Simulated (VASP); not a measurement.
# YTlPd (P-62m) in VASP: single point with r2SCAN

Aim: the single point of YTlPd with r2SCAN.

Everything below comes from runs of VASP 6.6.1. Logs are shortened: lines on timing, memory, paths and dates and some standing lists are left out, and cuts for length are marked.

## 1. Starting point

It takes space group P-62m (No. 189, hexagonal). The conventional cell has a = 7.787 Å, b = 7.787 Å, c = 3.770 Å, α = 90.00°, β = 90.00°, γ = 120.00°. Pd (site symmetry -62m) has 6 Tl at 2.68 Å as nearest neighbours. Pd (site symmetry -6) is surrounded by 3 Tl at 3.00 Å and 6 Y at 3.01 Å. Tl (site symmetry m2m) is surrounded by 4 Pd at 2.68 to 3.00 Å. Y (site symmetry m2m) has 5 Pd at 3.01 to 3.23 Å and 6 Tl at 3.25 to 3.39 Å as nearest neighbours.

## 2. Single point, r2SCAN

POSCAR

```
YTlPd
1.0
    7.7872761000      0.0000000000      0.0000000000
   -3.8936380500      6.7439740700      0.0000000000
    0.0000000000      0.0000000000      3.7700145400
Pd Tl Y
3 3 3
Direct
    0.0000000000      0.0000000000      0.5000000000
    0.3333000000      0.6667000000      0.0000000000
    0.6667000000      0.3333000000      0.0000000000
    0.2450000000      0.0000000000      0.0000000000
    0.7550000000      0.7550000000      0.0000000000
    0.0000000000      0.2450000000      0.0000000000
    0.5850000000      0.0000000000      0.5000000000
    0.4150000000      0.4150000000      0.5000000000
    0.0000000000      0.5850000000      0.5000000000
```

INCAR.step1

```
SYSTEM = YTlPd
PREC     = Accurate       ! precision mode
ENCUT    = 520            ! plane-wave cutoff, eV
ISMEAR   = -1             ! smearing method
SIGMA    = 0.1            ! smearing width, eV
LREAL    = .False.        ! projectors in reciprocal space
LASPH    = .True.         ! aspherical terms in the spheres
NELM     = 100            ! most SCF steps
NBANDS   = 61             ! bands
GGA      = PE             ! functional
ALGO     = Normal         ! electronic algorithm
EDIFF    = 1E-4           ! SCF threshold, eV
LWAVE    = .True.         ! write WAVECAR
LCHARG   = .False.        ! write CHGCAR
```

INCAR.step2

```
SYSTEM = YTlPd
PREC     = Accurate       ! precision mode
ENCUT    = 520            ! plane-wave cutoff, eV
EDIFF    = 1E-6           ! SCF threshold, eV
ISMEAR   = -1             ! smearing method
SIGMA    = 0.1            ! smearing width, eV
LREAL    = .False.        ! projectors in reciprocal space
LASPH    = .True.         ! aspherical terms in the spheres
NELM     = 100            ! most SCF steps
ALGO     = Normal         ! electronic algorithm
ISIF     = 2              ! what is computed and relaxed
LWAVE    = .False.        ! write WAVECAR
LCHARG   = .False.        ! write CHGCAR
METAGGA  = R2SCAN         ! meta-GGA
LMIXTAU  = .True.       
NBANDS   = 61             ! bands
ISTART   = 1
```

KPOINTS

```
regular mesh
0
Gamma
  3 3 5
  0 0 0
```

Potentials or basis: VASP PAW PBE potentials, release 64 (Pd, Tl_d, Y_sv).

Run with:

```
$ cat potpaw_PBE.64/Pd/POTCAR potpaw_PBE.64/Tl_d/POTCAR potpaw_PBE.64/Y_sv/POTCAR > POTCAR
$ cp INCAR.step1 INCAR
$ mpirun -np 1 vasp_std > vasp.out
$ cp INCAR.step2 INCAR
$ mpirun -np 1 vasp_std > vasp.out
```

OUTCAR:

```text
SYSTEM = YTlPd
   PREC = Accurate
   ENCUT = 520
   EDIFF = 1E-6
   ISMEAR = -1
   LREAL = .False.
   LASPH = .True.
   NELM = 100
   ISIF = 2
   METAGGA = R2SCAN
   ISTART = 1

 ion  position               nearest neighbor table
   1  0.000  0.000  0.500-   5 2.68   6 2.68   5 2.68   6 2.68   4 2.68   4 2.68   9 3.23   8 3.23
                             7 3.23
   2  0.333  0.667  0.000-   4 3.00   6 3.00   5 3.00   9 3.01   9 3.01   7 3.01   7 3.01   8 3.01
                             8 3.01
   3  0.667  0.333  0.000-   6 3.00   4 3.00   5 3.00   7 3.01   7 3.01   9 3.01   9 3.01   8 3.01
                             8 3.01
   4  0.245  0.000  0.000-   1 2.68   1 2.68   2 3.00   3 3.00   7 3.25   7 3.25   6 3.30   5 3.30
                             8 3.39   9 3.39   8 3.39   9 3.39
   5  0.755  0.755  0.000-   1 2.68   1 2.68   3 3.00   2 3.00   8 3.25   8 3.25   6 3.30   4 3.30
                             7 3.39   7 3.39   9 3.39   9 3.39
   6  0.000  0.245  0.000-   1 2.68   1 2.68   3 3.00   2 3.00   9 3.25   9 3.25   5 3.30   4 3.30
                             7 3.39   7 3.39   8 3.39   8 3.39
   7  0.585  0.000  0.500-   3 3.01   3 3.01   2 3.01   2 3.01   1 3.23   4 3.25   4 3.25   6 3.39
                             5 3.39   5 3.39   6 3.39   9 4.06   8 4.06   8 4.06   9 4.06
   8  0.415  0.415  0.500-   2 3.01   2 3.01   3 3.01   3 3.01   1 3.23   5 3.25   5 3.25   4 3.39
                             4 3.39   6 3.39   6 3.39   7 4.06   7 4.06   9 4.06   9 4.06
   9  0.000  0.585  0.500-   2 3.01   2 3.01   3 3.01   3 3.01   1 3.23   6 3.25   6 3.25   4 3.39
                             4 3.39   5 3.39   5 3.39   7 4.06   7 4.06   8 4.06   8 4.06

  LATTYP: Found a hexagonal cell.
 ALAT       =     7.7872761000
 C/A-ratio  =     0.4841249355

  Lattice vectors:

 A1 = (   7.7872761000,   0.0000000000,   0.0000000000)
 A2 = (  -3.8936380500,   6.7439740700,   0.0000000000)
 A3 = (   0.0000000000,   0.0000000000,   3.7700145400)

Analysis of symmetry for initial positions (statically):
=====================================================================
 Subroutine PRICEL returns:
 Original cell was already a primitive cell.

 Routine SETGRP: Setting up the symmetry group for a
 hexagonal supercell.

 Subroutine GETGRP returns: Found  4 space group operations
 (whereof  4 operations were pure point group operations)
 out of a pool of 24 trial point group operations.

The static configuration has the point symmetry C_2v.

Analysis of symmetry for dynamics (positions and initial velocities):
=====================================================================
 Subroutine PRICEL returns:
 Original cell was already a primitive cell.

 Routine SETGRP: Setting up the symmetry group for a
 hexagonal supercell.

 Subroutine GETGRP returns: Found  4 space group operations
 (whereof  4 operations were pure point group operations)
 out of a pool of 24 trial point group operations.

The dynamic configuration has the point symmetry C_2v.

 Subroutine INISYM returns: Found  4 space group operations
 (whereof  4 operations are pure point group operations),
 and found     1 'primitive' translations

----------------------------------------------------------------------------------------

                                     Primitive cell

  volume of cell :     197.9906

  direct lattice vectors                    reciprocal lattice vectors
     7.787276100  0.000000000  0.000000000     0.128414607  0.074140261  0.000000000
    -3.893638050  6.743974070  0.000000000     0.000000000  0.148280523  0.000000000
     0.000000000  0.000000000  3.770014540     0.000000000  0.000000000  0.265250966

  length of vectors
     7.787276100  7.787271892  3.770014540     0.148280443  0.148280523  0.265250966

  position of ions in fractional coordinates (direct lattice)
     0.000000000  0.000000000  0.500000000
     0.333300000  0.666700000  0.000000000
     0.666700000  0.333300000  0.000000000
     0.245000000  0.000000000  0.000000000
     0.755000000  0.755000000  0.000000000
     1.000000000  0.245000000  0.000000000
     0.585000000  0.000000000  0.500000000
     0.415000000  0.415000000  0.500000000
     1.000000000  0.585000000  0.500000000

  ion indices of the primitive-cell ions
   primitive index   ion index
                 1           1
                 2           2
                 3           3
                 4           4
                 5           5
                 6           6
                 7           7
                 8           8
                 9           9

----------------------------------------------------------------------------------------

 KPOINTS: regular mesh

Automatic generation of k-mesh.
 Grid dimensions read from file:
 generate k-points for:    3    3    5

 Generating k-lattice:

  Cartesian coordinates                     Fractional coordinates (reciprocal lattice)
     0.042804869  0.024713420  0.000000000     0.333333333  0.000000000  0.000000000
     0.000000000  0.049426841  0.000000000     0.000000000  0.333333333  0.000000000
     0.000000000  0.000000000  0.053050193     0.000000000  0.000000000  0.200000000

  Length of vectors
     0.049426814  0.049426841  0.053050193

  Shift w.r.t. Gamma in fractional coordinates (k-lattice)
     0.000000000  0.000000000  0.000000000

 Subroutine IBZKPT returns following result:
 ===========================================

 Found     12 irreducible k-points:

 Following reciprocal coordinates:
            Coordinates               Weight
  0.000000  0.000000  0.000000      1.000000
  0.333333  0.000000  0.000000      4.000000
 -0.333333  0.333333  0.000000      2.000000
  0.333333  0.333333  0.000000      2.000000
  0.000000  0.000000  0.200000      2.000000
  0.333333  0.000000  0.200000      8.000000
 -0.333333  0.333333  0.200000      4.000000
  0.333333  0.333333  0.200000      4.000000
  0.000000  0.000000  0.400000      2.000000
  0.333333  0.000000  0.400000      8.000000
 -0.333333  0.333333  0.400000      4.000000
  0.333333  0.333333  0.400000      4.000000
   k-points           NKPTS =     12   k-points in BZ     NKDIM =     12   number of bands    NBANDS=     61
   number of dos      NEDOS =    301   number of ions     NIONS =      9
   total plane-waves  NPLWV = 100800
   dimension x,y,z NGX =    60 NGY =   60 NGZ =   28
   dimension x,y,z NGXF=   120 NGYF=  120 NGZF=   56
   ions per type =               3   3   3
   NGX,Y,Z   is equivalent  to a cutoff of  12.81, 12.81, 12.35 a.u.
   NGXF,Y,Z  is equivalent  to a cutoff of  25.62, 25.62, 24.69 a.u.
 SYSTEM =  YTlPd
   PREC   = accura    normal or accurate (medium, high low for compatibility)
   ISTART =      1    job   : 0-new  1-cont  2-samecut
   ICHARG =      0    charge: 1-file 2-atom 10-const
   ISPIN  =      1    spin polarized calculation?
   LNONCOLLINEAR =      F non collinear calculations
   LSORBIT =      F    spin-orbit coupling
   LASPH  =      T    aspherical Exc in radial PAW
   ENCUT  =  520.0 eV  38.22 Ry    6.18 a.u.  14.48 14.48  7.01*2*pi/ulx,y,z
   NELM   =    100;   NELMIN=  2; NELMDL=  0     # of ELM steps
   EDIFF  = 0.1E-05   stopping-criterion for ELM
   LREAL  =      F    real-space projection
   EDIFFG = 0.1E-04   stopping-criterion for IOM
   NSW    =      0    number of steps for IOM
   IBRION =     -1    ionic relax: 0-MD 1-quasi-New 2-CG
   NFREE  =      0    steps in history (QN), initial steepest desc. (CG)
   ISIF   =      2    stress and relaxation
   ISYM   =      2    0-nonsym 1-usesym 2-fastsym
   POTIM  = 0.5000    time-step for ionic-motion
   TEBEG  =    0.0;   TEEND  =   0.0 temperature during run
   PSTRESS=    0.0 pullay stress
   NELECT =     102.0000    total number of electrons
   NUPDOWN=      -1.0000    fix difference up-down
   EMIN   =  10.00;   EMAX   =-10.00  energy-range for DOS
   EFERMI =   0.00;   METHOD = LEGACY
   ISMEAR =    -1;   SIGMA  =   0.10  broadening in eV -4-tet -1-fermi 0-gaus
   EFERMI_NEDOS =   21; number of points for ismear=-14 and -15
   IALGO  =     38    algorithm
   IMIX   =      4    mixing-type and parameters
     AMIX     =   0.40;   BMIX     =  1.00
     AMIX_MAG =   1.60;   BMIX_MAG =  1.00
  volume/ion in A,a.u.               =      22.00       148.46
  Fermi-wavevector in a.u.,A,eV,Ry     =   1.312381  2.480041 23.433925  1.722345
  Thomas-Fermi vector in A             =   2.442778
   LORBIT       =      0    0 simple, 1 ext, 2 COOP (PROOUT), +10 PAW based schemes
   METAGGA = R2SCAN    functional components
   LHFCALC =     F    Hartree Fock is set to
   AEXX    =    0.0000 exact exchange contribution
   IVDW    =     0    specifies the selected vdW correction
   LEPSILON=     F    determine dielectric tensor
   LRPA    =     F    only Hartree local field effects (RPA)
 non-spin polarized calculation
  energy-cutoff  :      520.00
  volume of cell :      197.99
 maximum number of plane-waves:      5347
 NGX is ok and might be reduce to    60
   NGX = 29   NGY = 29   NGZ = 15

 number of electron     101.9999992 magnetization

 Free energy of the ion-electron system (eV)
  ---------------------------------------------------
  ext. energy  EPLUGINS =         0.00000000
  ---------------------------------------------------
  free energy    TOTEN  =      -295.53146668 eV

  energy without entropy =     -295.30730775  energy(sigma->0) =     -295.41938722

 E-fermi :   7.0877     XC(G=0): -12.0008

 val. band max:        7.0806838082   @ k =   0.3333   0.3333   0.2000
 cond. band min:       7.1171761496   @ k =   0.3333   0.3333   0.4000
 fundamental gap:      0.0364923415
 Fermi energy:         7.0876574445

 k-point     1 :       0.0000    0.0000    0.0000
  band No.  band energies     occupation
      1     -37.3849      2.00000
      2     -37.3777      2.00000
      3     -37.3772      2.00000
      4     -16.7804      2.00000
      5     -16.7781      2.00000
      6     -16.7778      2.00000
[... 53 lines left out ...]
     60       9.9017      0.00000
     61      10.4193      0.00000

 k-point     2 :       0.3333    0.0000    0.0000
  band No.  band energies     occupation
      1     -37.3834      2.00000
      2     -37.3789      2.00000
      3     -37.3776      2.00000
      4     -16.7868      2.00000
      5     -16.7729      2.00000
      6     -16.7441      2.00000
[... 53 lines left out ...]
     60      10.2996      0.00000
     61      10.7238      0.00000

 k-point     3 :      -0.3333    0.3333    0.0000
  band No.  band energies     occupation
      1     -37.3832      2.00000
      2     -37.3793      2.00000
      3     -37.3773      2.00000
      4     -16.7868      2.00000
      5     -16.7729      2.00000
      6     -16.7442      2.00000
[... 565 lines left out ...]
     60       9.8921      0.00000
     61      10.1356      0.00000

 k-point    12 :       0.3333    0.3333    0.4000
  band No.  band energies     occupation
      1     -37.3703      2.00000
      2     -37.3699      2.00000
      3     -37.3670      2.00000
      4     -16.8063      2.00000
      5     -16.8059      2.00000
      6     -16.7961      2.00000
[... 53 lines left out ...]
     60       9.7630      0.00000
     61      10.3849      0.00000

------------------------ aborting loop because EDIFF is reached ----------------------------------------

  FORCE on cell =-STRESS in cart. coord.  units (eV):
  Direction    XX          YY          ZZ          XY          YZ          ZX
  --------------------------------------------------------------------------------------
  -------------------------------------------------------------------------------------
  Total        2.0346182      2.0341634      4.5152306     -0.0003914      0.0000000      0.0000000
  in kB       16.4645182     16.4608375     36.5381060     -0.0031671      0.0000000      0.0000000
  external PRESSURE =      23.1544872 kB  Pullay stress =       0.0000000 kB

 VOLUME and BASIS-vectors are now :
 -----------------------------------------------------------------------------
  energy-cutoff  :      520.00
  volume of cell :      197.99
      direct lattice vectors                 reciprocal lattice vectors
     7.787276100  0.000000000  0.000000000     0.128414607  0.074140261  0.000000000
    -3.893638050  6.743974070  0.000000000     0.000000000  0.148280523  0.000000000
     0.000000000  0.000000000  3.770014540     0.000000000  0.000000000  0.265250966

 POSITION                                       TOTAL-FORCE (eV/Angst)
 -----------------------------------------------------------------------------------
      0.00000      0.00000      1.88501        -0.000053     -0.000092      0.000000
     -0.00039      4.49621      0.00000         0.001776     -0.001056      0.000000
      3.89403      2.24777      0.00000        -0.001802      0.001010      0.000000
      1.90788      0.00000      0.00000         1.529327      0.000435      0.000000
      2.93970      5.09170      0.00000        -0.764984     -1.324990      0.000000
     -0.95394      1.65227      0.00000        -0.764287      1.324653      0.000000
      4.55556      0.00000      1.88501        -0.068829     -0.000132      0.000000
      1.61586      2.79875      1.88501         0.034552      0.059846      0.000000
     -2.27778      3.94522      1.88501         0.034300     -0.059673      0.000000
 -----------------------------------------------------------------------------------
    total drift:                                0.000016      0.000013      0.000000

  FREE ENERGIE OF THE ION-ELECTRON SYSTEM (eV)
  ---------------------------------------------------
  free  energy   TOTEN  =      -295.5314666823 eV

  energy  without entropy=     -295.3073077511  energy(sigma->0) =     -295.41938722
```

It took 6.5 min on 1 thread of Intel Xeon Platinum 8488C (Sapphire Rapids), shared host; peak memory 0.43 GiB.

Results:

```yaml
Free_energy: -295.5315 eV
Pressure: 2.3 GPa
Largest_force: 1.530 eV/Å
Band_gap_on_the_k_mesh: none (metal or under the smearing width)
```

Forces on the atoms (eV/Å):
```
Pd   0.000  0.000  0.000
Pd   0.002 -0.001  0.000
Pd  -0.002  0.001  0.000
Tl   1.529  0.000  0.000
Tl  -0.765 -1.325  0.000
Tl  -0.764  1.325  0.000
Y   -0.069  0.000  0.000
Y    0.035  0.060  0.000
Y    0.034 -0.060  0.000
```

Caveat: the PAW data sets were made with another functional, which shifts forces and pressure a little. The run has no spin-orbit coupling, so splittings on Tl are missing.
